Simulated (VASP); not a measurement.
# LiInPt (Pm) in VASP: single point with PBEsol

Aim: the single point of LiInPt with PBEsol.

Everything below comes from runs of VASP 6.6.1. Logs are shortened: lines on timing, memory, paths and dates and some standing lists are left out, and cuts for length are marked.

## Step 1: The cell of the first run

The structure is monoclinic, space group Pm (No. 6). Conventional cell: a = 4.344 Å, b = 2.921 Å, c = 4.441 Å, α = 90.00°, β = 117.84°, γ = 90.00°. Li (site symmetry m) has 3 Pt at 2.51 to 2.62 Å and 6 In at 2.90 to 3.00 Å and 2 Li at 2.92 Å within 3.3 Å. In (site symmetry m) has 6 Pt at 2.90 to 3.00 Å and 6 Li at 2.90 to 3.00 Å and 2 In at 2.92 Å within 3.8 Å. Pt (site symmetry m) has 3 Li at 2.51 to 2.62 Å and 6 In at 2.90 to 3.00 Å and 2 Pt at 2.92 Å within 3.3 Å.

## Step 2: Single point, PBEsol

The input, INCAR:

```
PREC = Accurate ; ENCUT = 520
EDIFF = 1E-6 ; ISMEAR = -1
SIGMA = 0.15 ; LREAL = F
LASPH = T ; NELM = 80
ALGO = Normal ; ISIF = 2
LWAVE = F ; LCHARG = T
GGA = PS ; LELF = T
LVHAR = T ; NBANDS = 20
```

The input, KPOINTS:

```
Automatic mesh
0
Gamma
  9 9 12
```

The input, POSCAR:

```
LiInPt
1.0
    4.4398300000     -0.1109957500      0.0000000000
   -2.3160452500      3.9005080000      0.0000000000
    0.0000000000      0.0000000000      2.9206000000
Li In Pt
1 1 1
Direct
    0.0000000000      0.0000000000      0.0000000000
    0.3333333333      0.6666666667      0.5000000000
    0.6666666667      0.3333333333      0.0000000000
```

Potentials or basis: VASP PAW PBE potentials, release 64 (Li_sv, In_d, Pt).

Started as:

```
> cat potpaw_PBE.64/Li_sv/POTCAR potpaw_PBE.64/In_d/POTCAR potpaw_PBE.64/Pt/POTCAR > POTCAR
> mpirun -np 1 vasp_std > vasp.out
```

OUTCAR:

```text
PREC = Accurate
   ENCUT = 520
   EDIFF = 1E-6
   ISMEAR = -1
   LREAL = F
   LASPH = T
   NELM = 80
   ISIF = 2
   GGA = PS

 ion  position               nearest neighbor table
   1  0.000  0.000  0.000-   3 2.51   3 2.56   3 2.62   2 2.90   2 2.90   2 2.95   2 2.95   2 3.00
                             2 3.00
   2  0.333  0.667  0.500-   3 2.90   3 2.90   1 2.90   1 2.90   3 2.95   3 2.95   1 2.95   1 2.95
                             1 3.00   1 3.00   3 3.00   3 3.00
   3  0.667  0.333  0.000-   1 2.51   1 2.56   1 2.62   2 2.90   2 2.90   2 2.95   2 2.95   2 3.00
                             2 3.00

  LATTYP: Found a simple monoclinic cell.
 ALAT       =     4.3440608602
 B/A-ratio  =     0.6723202308
 C/A-ratio  =     1.0223653335
 COS(beta)  =    -0.4669393982

  Lattice vectors:

 A1 = (   2.1237847500,   3.7895122500,   0.0000000000)
 A2 = (   0.0000000000,   0.0000000000,  -2.9206000000)
 A3 = (  -4.4398300000,   0.1109957500,   0.0000000000)

Analysis of symmetry for initial positions (statically):
=====================================================================
 Subroutine PRICEL returns:
 Original cell was already a primitive cell.

 Routine SETGRP: Setting up the symmetry group for a
 simple monoclinic supercell.

 Subroutine GETGRP returns: Found  2 space group operations
 (whereof  2 operations were pure point group operations)
 out of a pool of  4 trial point group operations.

The static configuration has the point symmetry C_1h.

Analysis of symmetry for dynamics (positions and initial velocities):
=====================================================================
 Subroutine PRICEL returns:
 Original cell was already a primitive cell.

 Routine SETGRP: Setting up the symmetry group for a
 simple monoclinic supercell.

 Subroutine GETGRP returns: Found  2 space group operations
 (whereof  2 operations were pure point group operations)
 out of a pool of  4 trial point group operations.

The dynamic configuration has the point symmetry C_1h.

 Subroutine INISYM returns: Found  2 space group operations
 (whereof  2 operations are pure point group operations),
 and found     1 'primitive' translations

----------------------------------------------------------------------------------------

                                     Primitive cell

  volume of cell :      49.8270

  direct lattice vectors                    reciprocal lattice vectors
     4.439830000 -0.110995750  0.000000000     0.228627716  0.135754659  0.000000000
    -2.316045250  3.900508000  0.000000000     0.006506000  0.260239997  0.000000000
     0.000000000  0.000000000  2.920600000     0.000000000  0.000000000  0.342395398

  length of vectors
     4.441217230  4.536301165  2.920600000     0.265894640  0.260321309  0.342395398

  position of ions in fractional coordinates (direct lattice)
     0.000000000  0.000000000  0.000000000
     0.333333333  0.666666667  0.500000000
     0.666666667  0.333333333  0.000000000

  ion indices of the primitive-cell ions
   primitive index   ion index
                 1           1
                 2           2
                 3           3

----------------------------------------------------------------------------------------

 KPOINTS: Automatic mesh

Automatic generation of k-mesh.
 Grid dimensions read from file:
 generate k-points for:    9    9   12

 Generating k-lattice:

  Cartesian coordinates                     Fractional coordinates (reciprocal lattice)
     0.025403080  0.015083851  0.000000000     0.111111111  0.000000000  0.000000000
     0.000722889  0.028915555  0.000000000    -0.000000000  0.111111111  0.000000000
     0.000000000  0.000000000  0.028532950     0.000000000  0.000000000  0.083333333

  Length of vectors
     0.029543849  0.028924590  0.028532950

  Shift w.r.t. Gamma in fractional coordinates (k-lattice)
     0.000000000  0.000000000  0.000000000

 Subroutine IBZKPT returns following result:
 ===========================================

 Found    287 irreducible k-points:

 Following reciprocal coordinates:
            Coordinates               Weight
  0.000000  0.000000  0.000000      1.000000
  0.111111 -0.000000  0.000000      2.000000
  0.222222 -0.000000  0.000000      2.000000
  0.333333 -0.000000  0.000000      2.000000
  0.444444 -0.000000  0.000000      2.000000
 -0.000000  0.111111  0.000000      2.000000
[... 16 lines left out ...]
 -0.111111  0.222222  0.000000      2.000000
 -0.000000  0.333333  0.000000      2.000000
 [... further k-points ...]
   k-points           NKPTS =    287   k-points in BZ     NKDIM =    287   number of bands    NBANDS=     20
   number of dos      NEDOS =    301   number of ions     NIONS =      3
   total plane-waves  NPLWV =  31104
   dimension x,y,z NGX =    36 NGY =   36 NGZ =   24
   dimension x,y,z NGXF=    72 NGYF=   72 NGZF=   48
   ions per type =               1   1   1
   NGX,Y,Z   is equivalent  to a cutoff of  13.48, 13.19, 13.66 a.u.
   NGXF,Y,Z  is equivalent  to a cutoff of  26.95, 26.39, 27.32 a.u.
 SYSTEM =  unknown system
   PREC   = accura    normal or accurate (medium, high low for compatibility)
   ISTART =      0    job   : 0-new  1-cont  2-samecut
   ICHARG =      2    charge: 1-file 2-atom 10-const
   ISPIN  =      1    spin polarized calculation?
   LNONCOLLINEAR =      F non collinear calculations
   LSORBIT =      F    spin-orbit coupling
   LASPH  =      T    aspherical Exc in radial PAW
   ENCUT  =  520.0 eV  38.22 Ry    6.18 a.u.   8.26  8.43  5.43*2*pi/ulx,y,z
   NELM   =     80;   NELMIN=  2; NELMDL= -5     # of ELM steps
   EDIFF  = 0.1E-05   stopping-criterion for ELM
   LREAL  =      F    real-space projection
   EDIFFG = 0.1E-04   stopping-criterion for IOM
   NSW    =      0    number of steps for IOM
   IBRION =     -1    ionic relax: 0-MD 1-quasi-New 2-CG
   NFREE  =      0    steps in history (QN), initial steepest desc. (CG)
   ISIF   =      2    stress and relaxation
   ISYM   =      2    0-nonsym 1-usesym 2-fastsym
   POTIM  = 0.5000    time-step for ionic-motion
   TEBEG  =    0.0;   TEEND  =   0.0 temperature during run
   PSTRESS=    0.0 pullay stress
   NELECT =      26.0000    total number of electrons
   NUPDOWN=      -1.0000    fix difference up-down
   EMIN   =  10.00;   EMAX   =-10.00  energy-range for DOS
   EFERMI =   0.00;   METHOD = LEGACY
   ISMEAR =    -1;   SIGMA  =   0.15  broadening in eV -4-tet -1-fermi 0-gaus
   EFERMI_NEDOS =   21; number of points for ismear=-14 and -15
   IALGO  =     38    algorithm
   IMIX   =      4    mixing-type and parameters
     AMIX     =   0.40;   BMIX     =  1.00
     AMIX_MAG =   1.60;   BMIX_MAG =  1.00
  volume/ion in A,a.u.               =      16.61       112.08
  Fermi-wavevector in a.u.,A,eV,Ry     =   1.317987  2.490634 23.634544  1.737090
  Thomas-Fermi vector in A             =   2.447989
   LORBIT       =      0    0 simple, 1 ext, 2 COOP (PROOUT), +10 PAW based schemes
   GGA     = PS    functional components
   LHFCALC =     F    Hartree Fock is set to
   AEXX    =    0.0000 exact exchange contribution
   IVDW    =     0    specifies the selected vdW correction
   LEPSILON=     F    determine dielectric tensor
   LRPA    =     F    only Hartree local field effects (RPA)
 non-spin polarized calculation
  energy-cutoff  :      520.00
  volume of cell :       49.83
 maximum number of plane-waves:      1358
 NGX is ok and might be reduce to    36
   NGX = 17   NGY = 17   NGZ = 11

 number of electron      25.9999993 magnetization

 Free energy of the ion-electron system (eV)
  ---------------------------------------------------
  ext. energy  EPLUGINS =         0.00000000
  ---------------------------------------------------
  free energy    TOTEN  =       -13.43917391 eV

  energy without entropy =      -13.37921126  energy(sigma->0) =      -13.40919259

 E-fermi :   7.8171     XC(G=0): -11.2236

 val. band max:        7.7830639483   @ k =   0.1111   0.2222   0.0833
 cond. band min:       7.8332347557   @ k =  -0.2222   0.3333   0.3333
 fundamental gap:      0.0501708074
 Fermi energy:         7.8171115747

 k-point     1 :       0.0000    0.0000    0.0000
  band No.  band energies     occupation
      1     -37.3276      2.00000
      2      -7.1362      2.00000
      3      -6.6362      2.00000
      4      -6.6361      2.00000
      5      -6.4642      2.00000
      6      -6.4505      2.00000
[... 12 lines left out ...]
     19      15.7188      0.00000
     20      22.3144      0.00000

 k-point     2 :       0.1111   -0.0000    0.0000
  band No.  band energies     occupation
      1     -37.3275      2.00000
      2      -7.1345      2.00000
      3      -6.6399      2.00000
      4      -6.6317      2.00000
      5      -6.4645      2.00000
      6      -6.4510      2.00000
[... 12 lines left out ...]
     19      15.9390      0.00000
     20      22.1838      0.00000

 k-point     3 :       0.2222   -0.0000    0.0000
  band No.  band energies     occupation
      1     -37.3273      2.00000
      2      -7.1303      2.00000
      3      -6.6489      2.00000
      4      -6.6207      2.00000
      5      -6.4653      2.00000
      6      -6.4524      2.00000
[... 12 lines left out ...]
     19      17.3129      0.00000
     20      21.8260      0.00000

 k-point     4 :       0.3333   -0.0000    0.0000
  band No.  band energies     occupation
      1     -37.3271      2.00000
      2      -7.1256      2.00000
      3      -6.6589      2.00000
      4      -6.6082      2.00000
      5      -6.4662      2.00000
      6      -6.4540      2.00000
[... 429 lines left out ...]
 k-point    23 :      -0.1111    0.2222    0.0000
  band No.  band energies     occupation
      1     -37.3274      2.00000
      2      -7.1323      2.00000
      3      -6.6418      2.00000
      4      -6.6302      2.00000
      5      -6.4655      2.00000
      6      -6.4507      2.00000
[... 12 lines left out ...]
     19      16.3054      0.00000
     20      21.8608      0.00000

 k-point    24 :      -0.0000    0.3333    0.0000
  band No.  band energies     occupation
      1     -37.3272      2.00000
      2      -7.1265      2.00000
      3      -6.6564      2.00000
      4      -6.6125      2.00000
      5      -6.4669      2.00000
      6      -6.4523      2.00000
[... 12 lines left out ...]
     19      18.9841      0.00000
     20      21.1391      0.00000

 [... further k-points ...]

------------------------ aborting loop because EDIFF is reached ----------------------------------------

  FORCE on cell =-STRESS in cart. coord.  units (eV):
  Direction    XX          YY          ZZ          XY          YZ          ZX
  --------------------------------------------------------------------------------------
  -------------------------------------------------------------------------------------
  Total       -1.2406523     -1.3517302     -2.1952271      0.7695372      0.0000000      0.0000000
  in kB      -39.8929642    -43.4646522    -70.5871523     24.7443374      0.0000000      0.0000000
  external PRESSURE =     -51.3149229 kB  Pullay stress =       0.0000000 kB

 VOLUME and BASIS-vectors are now :
 -----------------------------------------------------------------------------
  energy-cutoff  :      520.00
  volume of cell :       49.83
      direct lattice vectors                 reciprocal lattice vectors
     4.439830000 -0.110995750  0.000000000     0.228627716  0.135754659  0.000000000
    -2.316045250  3.900508000  0.000000000     0.006506000  0.260239997  0.000000000
     0.000000000  0.000000000  2.920600000     0.000000000  0.000000000  0.342395398

 POSITION                                       TOTAL-FORCE (eV/Angst)
 -----------------------------------------------------------------------------------
      0.00000      0.00000      0.00000        -0.057664     -0.005902      0.000000
     -0.06409      2.56334      1.46030        -0.018760      0.008460      0.000000
      2.18787      1.22617      0.00000         0.076424     -0.002558      0.000000
 -----------------------------------------------------------------------------------
    total drift:                                0.000369      0.000073      0.000000

  FREE ENERGIE OF THE ION-ELECTRON SYSTEM (eV)
  ---------------------------------------------------
  free  energy   TOTEN  =       -13.4391739141 eV

  energy  without entropy=      -13.3792112594  energy(sigma->0) =      -13.40919259
```

Run time: 2.4 min. Hardware: 1 thread of Intel Xeon 8481C, shared host; peak memory 0.43 GiB.

What came out:

```yaml
Free_energy: -13.4392 eV
Largest_force: 0.076 eV/Å
Band_gap_on_the_k_mesh: zero (bands 13 and 14 overlap by 4.55 eV)
```

Forces on the atoms (eV/Å):
```
Li  -0.058 -0.006  0.000
In  -0.019  0.008  0.000
Pt   0.076 -0.003  0.000
```

Caveat: the cutoff is under 1.25 times the usual one of these potentials, so pressure, stress and relaxed cells hold a basis-set (Pulay) error; the PAW data sets were made with another functional, which shifts forces and pressure a little; spin-orbit coupling is left out, which moves the levels of the heavy elements.

The gap in the log of VASP goes by the Fermi energy; the results here count the filled bands.